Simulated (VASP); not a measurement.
# Fe2As: U from linear response

What U does Fe2As call for? The start is a cell from a database of measured crystal structures.

Program: VASP 6.6.1. Level of theory: PBEsol, spin-polarised from a ferromagnetic start; plane waves and PAW (Fe, Fe, As), in the first sound run; inputs show where later runs differ. Results are calculated unless marked as measured.

Report form: the programs' logs are mostly left out.

The database entry behind the starting cell is an old determination (1935), so it need not match the best structure at ambient conditions.

### Step 1. Set-up

Symmetry: P4/nmm, No. 129, tetragonal system. Conventional cell: a = 3.627 Å, b = 3.627 Å, c = 5.973 Å, α = 90.00°, β = 90.00°, γ = 90.00°. Fe has 5 As at 2.42 to 2.59 Å and 4 Fe at 2.68 Å nearest. Nearest to Fe lie 4 As at 2.41 Å and 8 Fe at 2.56 to 2.68 Å. Nearest to As lie 9 Fe at 2.41 to 2.59 Å. Farther neighbours are not listed.

### Step 2. Ground state

The shifted atom is typed as a species of its own, and density and orbitals are saved as the common start.

Contents of INCAR:

```
SYSTEM = Fe2As
PREC = Accurate
ENCUT = 350
EDIFF = 1E-06
NELM = 150
ISMEAR = 1
SIGMA = 0.1
LREAL = .FALSE.
ALGO = Normal
GGA = PS
NBANDS = 30
ISPIN = 2
MAGMOM = 3 3 3 3 0 0
LMAXMIX = 4
LORBIT = 11
LWAVE = .TRUE.
LCHARG = .TRUE.
KPAR = 2
AMIX = 0.2
BMIX = 1E-04
AMIX_MAG = 0.8
BMIX_MAG = 1E-04
```

Contents of POSCAR:

```
Fe2As
1.0
    3.6270000000      0.0000000000      0.0000000000
    0.0000000000      3.6270000000      0.0000000000
    0.0000000000      0.0000000000      5.9730000000
Fe Fe As
1 3 2
Direct
    0.5000000000      0.0000000000      0.6700000000
    0.0000000000      0.5000000000      0.3300000000
    0.5000000000      0.5000000000      0.0000000000
    0.0000000000      0.0000000000      0.0000000000
    0.5000000000      0.0000000000      0.2650000000
    0.0000000000      0.5000000000      0.7350000000
```

Contents of KPOINTS:

```
Automatic mesh
0
Gamma
4 4 3
0 0 0
```

The projector-augmented-wave data sets are Fe, Fe and As (PBE family, release 64).

On the command line:

```bash
$ mpirun -np 2 vasp_std
```

It took 31 s on 2 MPI ranks of AMD EPYC 7R43, shared host; peak memory 0.28 GiB; 60 s of CPU time.

The magnetic state follows from one typed start and may not be the lowest. The k-mesh is coarse for a metal. LASPH is off, so gradient terms of the non-spherical density inside the spheres are left out; for open d or f shells this can shift gaps and moments. The PAW data sets were made with PBE, which is usual practice but a small mismatch for other functionals.

This step gave:

```
electronic cycles                                 : 20
electrons                                         : 42
free energy (TOTEN)                               : -46.49 eV
energy at zero smearing                           : -46.49 eV
Fermi energy                                      : 6.870 eV
moment of the cell, from the last line of the log : 6.069 μB
labelled metallic, from the levels on this mesh   : yes
```

Spin moment in the PAW sphere by atom:

| atom | spin moment in the PAW sphere (μB) |
| --- | --- |
| Fe1 | 2.18 |
| Fe2 | 2.18 |
| Fe3 | 0.96 |
| Fe4 | 0.96 |
| As5 | -0.07 |
| As6 | -0.07 |

Force by atom:

| atom | x (eV/Å) | y (eV/Å) | z (eV/Å) | size |
| --- | --- | --- | --- | --- |
| Fe1 | 0.000 | 0.000 | 0.178 | 0.178 |
| Fe2 | 0.000 | 0.000 | -0.178 | 0.178 |
| Fe3 | 0.000 | 0.000 | 0.000 | 0.000 |
| Fe4 | 0.000 | 0.000 | 0.000 | 0.000 |
| As5 | 0.000 | 0.000 | -0.199 | 0.199 |
| As6 | 0.000 | 0.000 | 0.199 | 0.199 |

### Step 3. Shifted potential, frozen density, alpha -0.2

This step: PBEsol, with a shift of one shell's potential, spin-polarised from a ferromagnetic start; plane waves and PAW (Fe, Fe, As) (VASP 6.6.1).

With the density held, the shell's charge shows the bare response.

Edit INCAR of step 2 so:

```diff
@@ -15,4 +15,4 @@
 LORBIT = 11
-LWAVE = .TRUE.
-LCHARG = .TRUE.
+LWAVE = .FALSE.
+LCHARG = .FALSE.
 KPAR = 2
@@ -22 +22,7 @@
 BMIX_MAG = 1E-04
+LDAU = .TRUE.
+LDAUTYPE = 3
+LDAUL = 2 -1 -1
+LDAUU = -0.2 0 0
+LDAUJ = -0.2 0 0
+ICHARG = 11
```

POSCAR is that of step 2.

KPOINTS is that of step 2.

The run starts from files that an earlier step left in the folder.

On the command line:

```bash
$ mpirun -np 2 vasp_std
```

Run time: 8.2 s. Hardware: 2 MPI ranks; peak memory 0.27 GiB.

Numbers from this step:

```yaml
electronic_cycles: 4
free_energy_toten: -45.25 eV
energy_at_zero_smearing: -45.25 eV
fermi_energy: 6.925 eV
```

Spin moment in the PAW sphere by atom:

| atom | spin moment in the PAW sphere (μB) |
| --- | --- |
| Fe1 | 2.37 |
| Fe2 | 2.13 |
| Fe3 | 0.89 |
| Fe4 | 0.89 |
| As5 | -0.07 |
| As6 | -0.07 |

Energy at zero smearing: -45.25398 eV.

### Step 4. Shifted potential, relaxed density, alpha -0.2

With self-consistency the other electrons screen the shift.

Edit INCAR of step 3 so:

```diff
@@ -27,2 +27 @@
 LDAUJ = -0.2 0 0
-ICHARG = 11
```

POSCAR is that of step 3.

KPOINTS is that of step 3.

On the command line:

```bash
$ mpirun -np 2 vasp_std
```

Run time: 17 s. Hardware: 2 MPI ranks; peak memory 0.28 GiB.

Numbers from this step:

```
electronic cycles                                 : 11
free energy (TOTEN)                               : -45.23 eV
energy at zero smearing                           : -45.23 eV
Fermi energy                                      : 6.899 eV
moment of the cell, from the last line of the log : 6.067 μB
```

Spin moment in the PAW sphere by atom:

| atom | spin moment in the PAW sphere (μB) |
| --- | --- |
| Fe1 | 2.24 |
| Fe2 | 2.18 |
| Fe3 | 0.93 |
| Fe4 | 0.93 |
| As5 | -0.07 |
| As6 | -0.07 |

Force by atom:

| atom | x (eV/Å) | y (eV/Å) | z (eV/Å) | size |
| --- | --- | --- | --- | --- |
| Fe1 | 0.000 | 0.000 | 0.196 | 0.196 |
| Fe2 | 0.000 | 0.000 | -0.187 | 0.187 |
| Fe3 | 0.000 | 0.000 | 0.009 | 0.009 |
| Fe4 | 0.000 | 0.000 | 0.009 | 0.009 |
| As5 | 0.000 | 0.000 | -0.273 | 0.273 |
| As6 | 0.000 | 0.000 | 0.246 | 0.246 |

Energy at zero smearing: -45.22784 eV.

The run ends at a pressure of -12.18 GPa, with forces up to 0.27 eV/Å.

### Step 5. Shifted potential, frozen density, alpha -0.1

Edit INCAR of step 4 so:

```diff
@@ -25,3 +25,4 @@
 LDAUL = 2 -1 -1
-LDAUU = -0.2 0 0
-LDAUJ = -0.2 0 0
+LDAUU = -0.1 0 0
+LDAUJ = -0.1 0 0
+ICHARG = 11
```

POSCAR is that of step 4.

KPOINTS is that of step 4.

The WAVECAR or CHGCAR of an earlier step is read.

On the command line:

```bash
$ mpirun -np 2 vasp_std
```

The job ended after 6 s (2 MPI ranks; peak memory 0.27 GiB; 11 s of CPU time).

This step gave:

```
electronic cycles                                 : 3
free energy (TOTEN)                               : -45.86 eV
energy at zero smearing                           : -45.87 eV
Fermi energy                                      : 6.898 eV
moment of the cell, from the last line of the log : 6.069 μB
```

Spin moment in the PAW sphere by atom:

| atom | spin moment in the PAW sphere (μB) |
| --- | --- |
| Fe1 | 2.28 |
| Fe2 | 2.15 |
| Fe3 | 0.93 |
| Fe4 | 0.93 |
| As5 | -0.07 |
| As6 | -0.07 |

Energy at zero smearing: -45.86605 eV.

### Step 6. Shifted potential, relaxed density, alpha -0.1

Edit INCAR of step 5 so:

```diff
@@ -27,2 +27 @@
 LDAUJ = -0.1 0 0
-ICHARG = 11
```

POSCAR is that of step 5.

KPOINTS is that of step 5.

On the command line:

```bash
$ mpirun -np 2 vasp_std
```

Wall time 16 s (2 MPI ranks); peak memory 0.27 GiB; 31 s of CPU time.

This step gave:

```yaml
electronic_cycles: 9
energy_at_zero_smearing: -45.86 eV
fermi_energy: 6.885 eV
moment_of_the_cell_from_the_last_line_of_the_log: 6.068 μB
```

Spin moment in the PAW sphere by atom:

| atom | spin moment in the PAW sphere (μB) |
| --- | --- |
| Fe1 | 2.21 |
| Fe2 | 2.18 |
| Fe3 | 0.95 |
| Fe4 | 0.95 |
| As5 | -0.07 |
| As6 | -0.07 |

Force by atom:

| atom | x (eV/Å) | y (eV/Å) | z (eV/Å) | size |
| --- | --- | --- | --- | --- |
| Fe1 | 0.000 | 0.000 | 0.187 | 0.187 |
| Fe2 | 0.000 | 0.000 | -0.182 | 0.182 |
| Fe3 | 0.000 | 0.000 | 0.005 | 0.005 |
| Fe4 | 0.000 | 0.000 | 0.005 | 0.005 |
| As5 | 0.000 | 0.000 | -0.236 | 0.236 |
| As6 | 0.000 | 0.000 | 0.222 | 0.222 |

Energy at zero smearing: -45.85966 eV.

The run ends at a pressure of -12.39 GPa, with forces up to 0.24 eV/Å.

### Step 7. Shifted potential, frozen density, alpha 0.1

Edit INCAR of step 6 so:

```diff
@@ -25,3 +25,4 @@
 LDAUL = 2 -1 -1
-LDAUU = -0.1 0 0
-LDAUJ = -0.1 0 0
+LDAUU = 0.1 0 0
+LDAUJ = 0.1 0 0
+ICHARG = 11
```

POSCAR is that of step 6.

KPOINTS is that of step 6.

The WAVECAR or CHGCAR of an earlier step is read.

On the command line:

```bash
$ mpirun -np 2 vasp_std
```

Elapsed: 6.2 s, on 2 MPI ranks; peak memory 0.28 GiB; 11 s of CPU time.

Spin moment in the PAW sphere by atom:

| atom | spin moment in the PAW sphere (μB) |
| --- | --- |
| Fe1 | 2.08 |
| Fe2 | 2.21 |
| Fe3 | 1.00 |
| Fe4 | 1.00 |
| As5 | -0.07 |
| As6 | -0.07 |

Energy at zero smearing: -47.13650 eV.

### Step 8. Shifted potential, relaxed density, alpha 0.1

Edit INCAR of step 7 so:

```diff
@@ -27,2 +27 @@
 LDAUJ = 0.1 0 0
-ICHARG = 11
```

POSCAR is that of step 7.

KPOINTS is that of step 7.

On the command line:

```bash
$ mpirun -np 2 vasp_std
```

Wall time 19 s (2 MPI ranks); peak memory 0.28 GiB; 37 s of CPU time.

Energy at zero smearing: -47.12939 eV.

The run ends at a pressure of -12.77 GPa, with forces up to 0.17 eV/Å.

### Step 9. Shifted potential, frozen density, alpha 0.2

Edit INCAR of step 8 so:

```diff
@@ -25,3 +25,4 @@
 LDAUL = 2 -1 -1
-LDAUU = 0.1 0 0
-LDAUJ = 0.1 0 0
+LDAUU = 0.2 0 0
+LDAUJ = 0.2 0 0
+ICHARG = 11
```

POSCAR is that of step 8.

KPOINTS is that of step 8.

The run starts from files that an earlier step left in the folder.

On the command line:

```bash
$ mpirun -np 2 vasp_std
```

It took 10 s on 2 MPI ranks; peak memory 0.28 GiB.

Spin moment in the PAW sphere by atom:

| atom | spin moment in the PAW sphere (μB) |
| --- | --- |
| Fe1 | 1.97 |
| Fe2 | 2.25 |
| Fe3 | 1.03 |
| Fe4 | 1.03 |
| As5 | -0.07 |
| As6 | -0.07 |

Energy at zero smearing: -47.79525 eV.

### Step 10. Shifted potential, relaxed density, alpha 0.2

Edit INCAR of step 9 so:

```diff
@@ -27,2 +27 @@
 LDAUJ = 0.2 0 0
-ICHARG = 11
```

POSCAR is that of step 9.

KPOINTS is that of step 9.

On the command line:

```bash
$ mpirun -np 2 vasp_std
```

Wall time 17 s (2 MPI ranks); peak memory 0.28 GiB; 33 s of CPU time.

Spin moment in the PAW sphere by atom:

| atom | spin moment in the PAW sphere (μB) |
| --- | --- |
| Fe1 | 2.12 |
| Fe2 | 2.18 |
| Fe3 | 0.99 |
| Fe4 | 0.99 |
| As5 | -0.07 |
| As6 | -0.07 |

Energy at zero smearing: -47.76732 eV.

The run ends at a pressure of -12.96 GPa, with forces up to 0.17 eV/Å.

### Step 11. Summary

This step: linear-response U, PBEsol; plane waves and PAW (VASP 6.6.1).

No new run; the numbers come from the runs before.

This step gave:

```yaml
bare_response: 1.558 e/eV
screened_response: 0.2020 e/eV
u_from_linear_response: 4.309 eV
```

Change of the charge in the shell of the shifted atom, thousandths of an electron against potential shift:

| potential shift (eV) | frozen density (e) | relaxed density (e) |
| --- | --- | --- |
| -0.200 | -305 | -40 |
| -0.100 | -154 | -20 |
| 0.000 | 0 | 0 |
| 0.100 | 158 | 20 |
| 0.200 | 318 | 41 |

### Step 12. What came out

| Item | Value |
| --- | --- |
| U from linear response | 4.31 eV |
| bare response | 1.56 e/eV |
| screened response | 0.202 e/eV |

**Reading.** Linear response gives U = 4.3 eV for the d shell of Fe. U = 1/χ − 1/χ₀, with χ the screened and χ₀ the bare slope of the shell's charge; in this program a positive shift raises the charge. The charges are printed to three decimals, which adds noise to both slopes. The value belongs to this projector sphere, magnetic state and cell; a small cell changes it, since the images are shifted too. The bare response exceeds the screened one, as it must for a positive U.

[Lines on the potential files, build, host, timing and source positions are cut from VASP's logs without a mark.]

[Logs are printed without paths, hosts, clocks, repeated set-up lines and the standing remarks that a program may print on its own settings, such as how far it seeks lower states.]

[Hosts, paths, dates, database ids (printed as entryN), source tags and the programs' standing remarks are cut or masked in the printed files.]

[In band tables of VASP the shares of atoms and orbitals are scaled to a sum of 1 inside the atoms' spheres.]

[Runs that stopped without an error message from VASP are left out.]
